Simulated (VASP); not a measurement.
# VS2: X-ray absorption with a core hole, part 3 of 3

What does the core hole do to the absorption edge in VS2? The cell has space group P-3m1, a computed entry that need not be the common form of this compound. The start is a computed cell from the Materials Project.

VASP 6.6.1, plane waves and PAW; the level of theory is named at each step.

So far. Step 3 (K edge, Wyckoff site S d, full hole, excited electron …): The smoothed xx curve reaches a tenth of its top at about 2410 eV.

### Step 4. K edge, Wyckoff site S d, no hole

This step: supercell core-hole method, LDA, no hole, spin-polarised from an antiferromagnetic start; plane waves and PAW (S, V_sv, S) (VASP 6.6.1).

With CLZ = 0 the final states feel no hole, which shows what the hole does. NBANDS covers the range above the edge.

The input, INCAR:

```
SYSTEM = VS2
PREC = Accurate
ENCUT = 400
EDIFF = 1E-06
NELM = 100
ISMEAR = 0
SIGMA = 0.05
LREAL = .FALSE.
ALGO = Normal
GGA = CA
NBANDS = 176
ISPIN = 2
MAGMOM = 0 2 2 -2 -2 0 0 0 0 0 0 0
LASPH = .TRUE.
LMAXMIX = 4
LWAVE = .FALSE.
LCHARG = .FALSE.
KPAR = 4
ICORELEVEL = 2
CLNT = 1
CLN = 1
CLL = 0
CLZ = 0
CH_LSPEC = .TRUE.
CH_NEDOS = 1500
CH_SIGMA = 1
```

The input, POSCAR:

```
VS2
1.0
    3.2696652274      5.6632262978      0.0000000000
    6.5393304550      0.0000000000      0.0000000000
   -3.2696652275      0.0000000000     -5.9330717700
S V S
1 4 7
Direct
    0.3333333334      0.7136449983      0.7606233300
    0.0000000000      0.0000000000      0.0000000000
    0.5000000000      0.0000000000      0.0000000000
    0.5000000000      0.5000000000      0.0000000000
    0.0000000000      0.5000000000      0.0000000000
    0.8333333334      0.7136449983      0.7606233300
    0.8333333334      0.2136449983      0.7606233300
    0.3333333334      0.2136449983      0.7606233300
    0.1666666667      0.7863550017      0.2393766700
    0.6666666666      0.7863550017      0.2393766700
    0.6666666666      0.2863550017      0.2393766700
    0.1666666667      0.2863550017      0.2393766700
```

The input, KPOINTS:

```
Automatic mesh
0
Gamma
4 4 3
0 0 0
```

The projector-augmented-wave data sets are S, V_sv and S (PBE family, release 64).

Run with:

```sh
> mpirun -np 8 vasp_std
```

Output:

```text
[banner, memory and clock lines left out]
running    8 mpi-ranks, on    1 nodes
 distrk:  each k-point on    2 cores,    4 groups
 distr:  one band on    1 cores,    2 groups

 POSCAR found type information on POSCAR S V S
 POSCAR found :  3 types and      12 ions
 [... a notice as in an earlier step ...]

 [... a notice as in an earlier step ...]

 LDA part: xc-table for (Slater(with rela. corr.)+CA(PZ))
 , standard interpolation
 [... a notice as in an earlier step ...]

 POSCAR, INCAR and KPOINTS ok, starting setup
 FFT: planning ... GRIDC
 FFT: planning ... GRID_SOFT
 FFT: planning ... GRID
 WAVECAR not read
 entering main loop
       N       E                     dE             d eps       ncg     rms          rms(c)
DAV:   1     0.100852677487E+04    0.10085E+04   -0.34570E+04 18560   0.456E+02
DAV:   2    -0.317573244180E+02   -0.10403E+04   -0.96636E+03 20120   0.184E+02
DAV:   3    -0.100877586150E+03   -0.69120E+02   -0.66836E+02 21336   0.536E+01
DAV:   4    -0.101756993232E+03   -0.87941E+00   -0.87807E+00 20656   0.613E+00
DAV:   5    -0.101763333228E+03   -0.63400E-02   -0.63396E-02 21312   0.538E-01    0.510E+01
DAV:   6    -0.110679550319E+03   -0.89162E+01   -0.22618E+01 20648   0.247E+01    0.530E+01
DAV:   7    -0.936973648499E+02    0.16982E+02   -0.78050E+01 20760   0.272E+01    0.241E+01
DAV:   8    -0.886800143010E+02    0.50174E+01   -0.17046E+00 20528   0.552E+00    0.919E+00
DAV:   9    -0.882407326643E+02    0.43928E+00   -0.35439E-01 22032   0.178E+00    0.314E+00
DAV:  10    -0.882105250870E+02    0.30208E-01   -0.52664E-02 22544   0.622E-01    0.148E+00
DAV:  11    -0.882111425082E+02   -0.61742E-03   -0.53367E-02 20224   0.604E-01    0.147E+00
DAV:  12    -0.881987815603E+02    0.12361E-01   -0.54021E-02 20240   0.473E-01    0.582E-01
DAV:  13    -0.881978349611E+02    0.94660E-03   -0.33419E-03 20376   0.196E-01    0.247E-01
DAV:  14    -0.881982078800E+02   -0.37292E-03   -0.32598E-03 20480   0.140E-01    0.320E-01
DAV:  15    -0.881975752507E+02    0.63263E-03   -0.22275E-03 20400   0.106E-01    0.818E-02
DAV:  16    -0.881975540209E+02    0.21230E-04   -0.80866E-05 21432   0.274E-02    0.344E-02
DAV:  17    -0.881975593736E+02   -0.53527E-05   -0.64442E-05 20184   0.226E-02    0.373E-02
DAV:  18    -0.881975524089E+02    0.69647E-05   -0.30530E-05 19688   0.155E-02    0.133E-02
DAV:  19    -0.881975509642E+02    0.14447E-05   -0.22535E-06 18992   0.597E-03    0.411E-03
DAV:  20    -0.881975510633E+02   -0.99153E-07   -0.22229E-07 10488   0.104E-03
   1 F= -.88197551E+02 E0= -.88187529E+02  d E =-.200443E-01  mag=     0.0008
 Starting Core_Hole_Spec
 Ending Core_Hole_Spec
```

Wall time 4 min (8 MPI ranks of AMD EPYC 9R45, shared host); peak memory 4.2 GiB.

OUTCAR, selected parts (step 4):

```text
The static configuration has the point symmetry C_1h.

 Found     26 irreducible k-points:

   NELECT =     100.0000    total number of electrons

 the core state eigenenergies are
   1-  1s  -2393.9134  2s   -200.0203  2p   -144.7898
   2-  1s  -5353.9832  2s   -592.4257  2p   -492.9246
   3-  1s  -5353.9832  2s   -592.4257  2p   -492.9246
   4-  1s  -5353.9832  2s   -592.4257  2p   -492.9246
   5-  1s  -5353.9831  2s   -592.4257  2p   -492.9246
   6-  1s  -2393.9134  2s   -200.0203  2p   -144.7898
   7-  1s  -2393.9134  2s   -200.0203  2p   -144.7898
   8-  1s  -2393.9135  2s   -200.0203  2p   -144.7898
   9-  1s  -2393.9134  2s   -200.0203  2p   -144.7898
  10-  1s  -2393.9135  2s   -200.0203  2p   -144.7898
  11-  1s  -2393.9134  2s   -200.0203  2p   -144.7898
  12-  1s  -2393.9134  2s   -200.0203  2p   -144.7898

 E-fermi :   5.4446

 spin component 1
 k-point     1 :       0.0000    0.0000    0.0000
  band No.  band energies     occupation
    ...
     47       4.6540      1.00000
     48       4.8325      1.00000
     49       4.9572      1.00000
     50       5.2000      1.00000
     51       5.2038      1.00000
     52       5.5006      0.05638
     53       5.6599      0.00000
     54       5.6609      0.00000
     55       6.1441      0.00000
     56       6.1445      0.00000
    ...

 k-point     2 :       0.2500    0.0000    0.0000
  band No.  band energies     occupation
    ...
     48       4.9561      1.00000
     49       5.0163      1.00000
     50       5.2863      1.00000
     51       5.2890      0.99999
     52       5.3389      0.99859
     53       6.0539      0.00000
     54       6.1530      0.00000
     55       6.2074      0.00000
     56       6.2077      0.00000
     57       6.2174      0.00000
    ...

 k-point     3 :       0.5000    0.0000    0.0000
  band No.  band energies     occupation
    ...
     46       4.0135      1.00000
     47       4.3704      1.00000
     48       4.3704      1.00000
     49       5.1577      1.00000
     50       5.1577      1.00000
     51       5.8351      0.00000
     52       5.8351      0.00000
     53       6.0601      0.00000
     54       6.0601      0.00000
     55       6.3416      0.00000
    ...

 k-point     4 :      -0.0000    0.2500   -0.0000
  band No.  band energies     occupation
    ...
     46       4.0533      1.00000
     47       4.5543      1.00000
     48       4.5996      1.00000
     49       4.9587      1.00000
     50       5.2593      1.00000
     51       5.4448      0.49713
     52       5.5598      0.00056
     53       6.1297      0.00000
     54       6.1593      0.00000
     55       6.1801      0.00000
    ...

  Total      -15.0472545    -14.9338031     -6.3231440      0.1410809      0.0781299     -0.1053223
  in kB     -109.7213261   -108.8940626    -46.1069984      1.0287314      0.5697067     -0.7679873
  external PRESSURE =     -88.2407957 kB  Pullay stress =       0.0000000 kB

 POSITION                                       TOTAL-FORCE (eV/Angst)
 -----------------------------------------------------------------------------------
      3.26967      1.88774     -4.51283        -0.009947      0.005767     -0.188464
      0.00000      0.00000      0.00000        -0.000000     -0.000000     -0.000000
      1.63483      2.83161      0.00000         0.000000     -0.000000     -0.000000
      4.90450      2.83161      0.00000        -0.000000      0.000000      0.000000
      3.26967      0.00000      0.00000         0.000000      0.000000      0.000000
      4.90450      4.71936     -4.51283        -0.009938      0.005761     -0.188458
      1.63483      4.71936     -4.51283        -0.009948      0.005756     -0.188461
     -0.00000      1.88774     -4.51283        -0.009939      0.005773     -0.188461
      4.90450      0.94387     -1.42024         0.009948     -0.005756      0.188461
      6.53933      3.77548     -1.42024         0.009939     -0.005773      0.188461
      3.26967      3.77548     -1.42024         0.009947     -0.005767      0.188464
      1.63483      0.94387     -1.42024         0.009938     -0.005761      0.188458
 -----------------------------------------------------------------------------------
    total drift:                               -0.000000     -0.000000      0.000000

  FREE ENERGIE OF THE ION-ELECTRON SYSTEM (eV)
  ---------------------------------------------------
  free  energy   TOTEN  =       -88.1975510633 eV

  energy  without entropy=      -88.1775067978  energy(sigma->0) =      -88.18752893

[... 8 parts as in an earlier step ...]

[... 8 further parts left out ...]
```

This step gave:

| Quantity | Value |
| --- | --- |
| free energy (TOTEN) | -88.1976 eV |
| energy at zero smearing | -88.1875 eV |
| Fermi energy | 5.445 eV |
| pressure | -8.824 GPa |
| moment of the cell, from the last line of the log | 0 μB |

Smoothed further by a Gaussian, to a width of roughly 2 to 2.4 eV in all; heights scale with one over the cell volume; the energy axis is the program's own, and the fall at its high end is where NBANDS ends. The imaginary dielectric function times 10^5 by photon energy; read off at these points:

```
photon energy (eV)       xx       yy       zz
            2407.0   1.2e-5   1.1e-5   1.2e-5
            2408.0   4.6e-4   4.6e-4   4.4e-4
            2409.0  0.00968  0.00965  0.00814
            2410.0   0.0859   0.0858   0.0629
            2411.0    0.334    0.333    0.219
            2412.0    0.626    0.626    0.386
            2413.0    0.757    0.757    0.473
            2413.7    0.801    0.801    0.541
            2414.0    0.790    0.790    0.561
            2414.2    0.768    0.767    0.565
            2415.0    0.528    0.528    0.457
            2416.0    0.172    0.172    0.199
            2417.0   0.0615   0.0618    0.129
            2418.0    0.125    0.124    0.250
            2419.0    0.256    0.256    0.419
            2420.0    0.397    0.398    0.552
            2421.0    0.517    0.517    0.609
            2421.5    0.566    0.565    0.614
            2422.0    0.604    0.603    0.608
            2423.0    0.630    0.632    0.558
            2424.0    0.578    0.575    0.457
            2425.0    0.481    0.480    0.366
            2426.0    0.407    0.411    0.323
            2427.0    0.347    0.346    0.325
            2428.0    0.301    0.301    0.353
            2429.0    0.312    0.311    0.394
            2430.0    0.354    0.352    0.402
            2431.0    0.390    0.396    0.384
            2432.0    0.425    0.426    0.404
            2433.0    0.446    0.440    0.415
            2434.0    0.460    0.461    0.404
            2434.4    0.462    0.465    0.402
            2435.0    0.456    0.458    0.400
            2436.0    0.412    0.411    0.379
            2437.0    0.335    0.339    0.344
            2438.0    0.293    0.294    0.322
            2439.0    0.313    0.305    0.311
            2440.0    0.347    0.343    0.290
            2441.0    0.340    0.343    0.250
            2442.0    0.238    0.242    0.182
            2443.0    0.106    0.107   0.0921
            2444.0   0.0270   0.0278   0.0264
            2445.0  0.00338  0.00370  0.00364
            2446.0   1.9e-4   2.3e-4   2.2e-4
            2447.0   4.8e-6   6.5e-6   6.5e-6
```

The smoothed xx curve reaches a tenth of its top at about 2410 eV.

### Step 5. Summary

This step: supercell core-hole method, LDA; plane waves and PAW (VASP 6.6.1).

Derived from the runs above.

Core-hole runs:

```
site                              hole  cost (core minutes)
 S d  full hole, excited electron kept                43.35
 S d                           no hole                31.61
```

### Step 6. Outcome

| Property | Result |
| --- | --- |
| K edge of S d, full hole, excited electron kept | xx reaches a tenth of its top at 2409.8 eV on the program's axis; share within the next 5 eV of the next 20 eV: 27 % |
| K edge of S d, no hole | xx reaches a tenth of its top at 2410.0 eV on the program's axis; share within the next 5 eV of the next 20 eV: 34 % |

**Reading.** The S K edge, for light polarised along x, reaches a tenth of its top at 2409.8 eV on the program's axis. That mark passes over any weaker pre-edge, and only dipole transitions enter. With the full hole, excited electron kept the cell's moment goes from 0.0 to -1.6 μB, so that run has left the magnetic state of the cell without a hole, and differences of the spectra hold that change too. The electron from the core stays in the cell and fills some of the lowest empty states. Whether the program still counts those as final states wasn't checked, so features at and just under the onset are in doubt. Share of the first 20 eV of absorption, for light polarised along x, that lies within 5 eV of each run's own onset: 34 % with no hole and 27 % with full hole, excited electron kept. One site of the element was run (Wyckoff letter d). With 12 atoms and a 4×4×3 mesh the peak shapes still carry the imprint of the mesh, and the holes are close enough to feel one another. The fall at the high end is where NBANDS ends. The other core electrons stay frozen, so neither the program's energy axis nor the change of TOTEN is an excitation energy; spectra are aligned at the onset when set beside measurement. The given cell is kept, although it stands at -8.8 GPa at LDA and ENCUT = 400 eV, which holds the mismatch of the given cell with this functional, any error of the entry itself and any basis-set error. The atoms weren't relaxed and carry forces of up to 0.19 eV/Å at LDA in the cell without a hole, so the numbers belong to the given coordinates, and a relaxation would change them. All of it rests on one antiferromagnetic start, which may not be the order of the real compound. Not tabulated here, as repeats of values shown or as unfit to read for their mesh, reference level or band range: core levels (K edge).

[Lines on the potential files, build, host, timing and source positions are cut from VASP's logs without a mark.]

[Logs are printed without paths, hosts, clocks, repeated set-up lines and the standing remarks that a program may print on its own settings, such as how far it seeks lower states.]

[Hosts, paths, dates, database ids (printed as entryN), source tags and the programs' standing remarks are cut or masked in the printed files.]
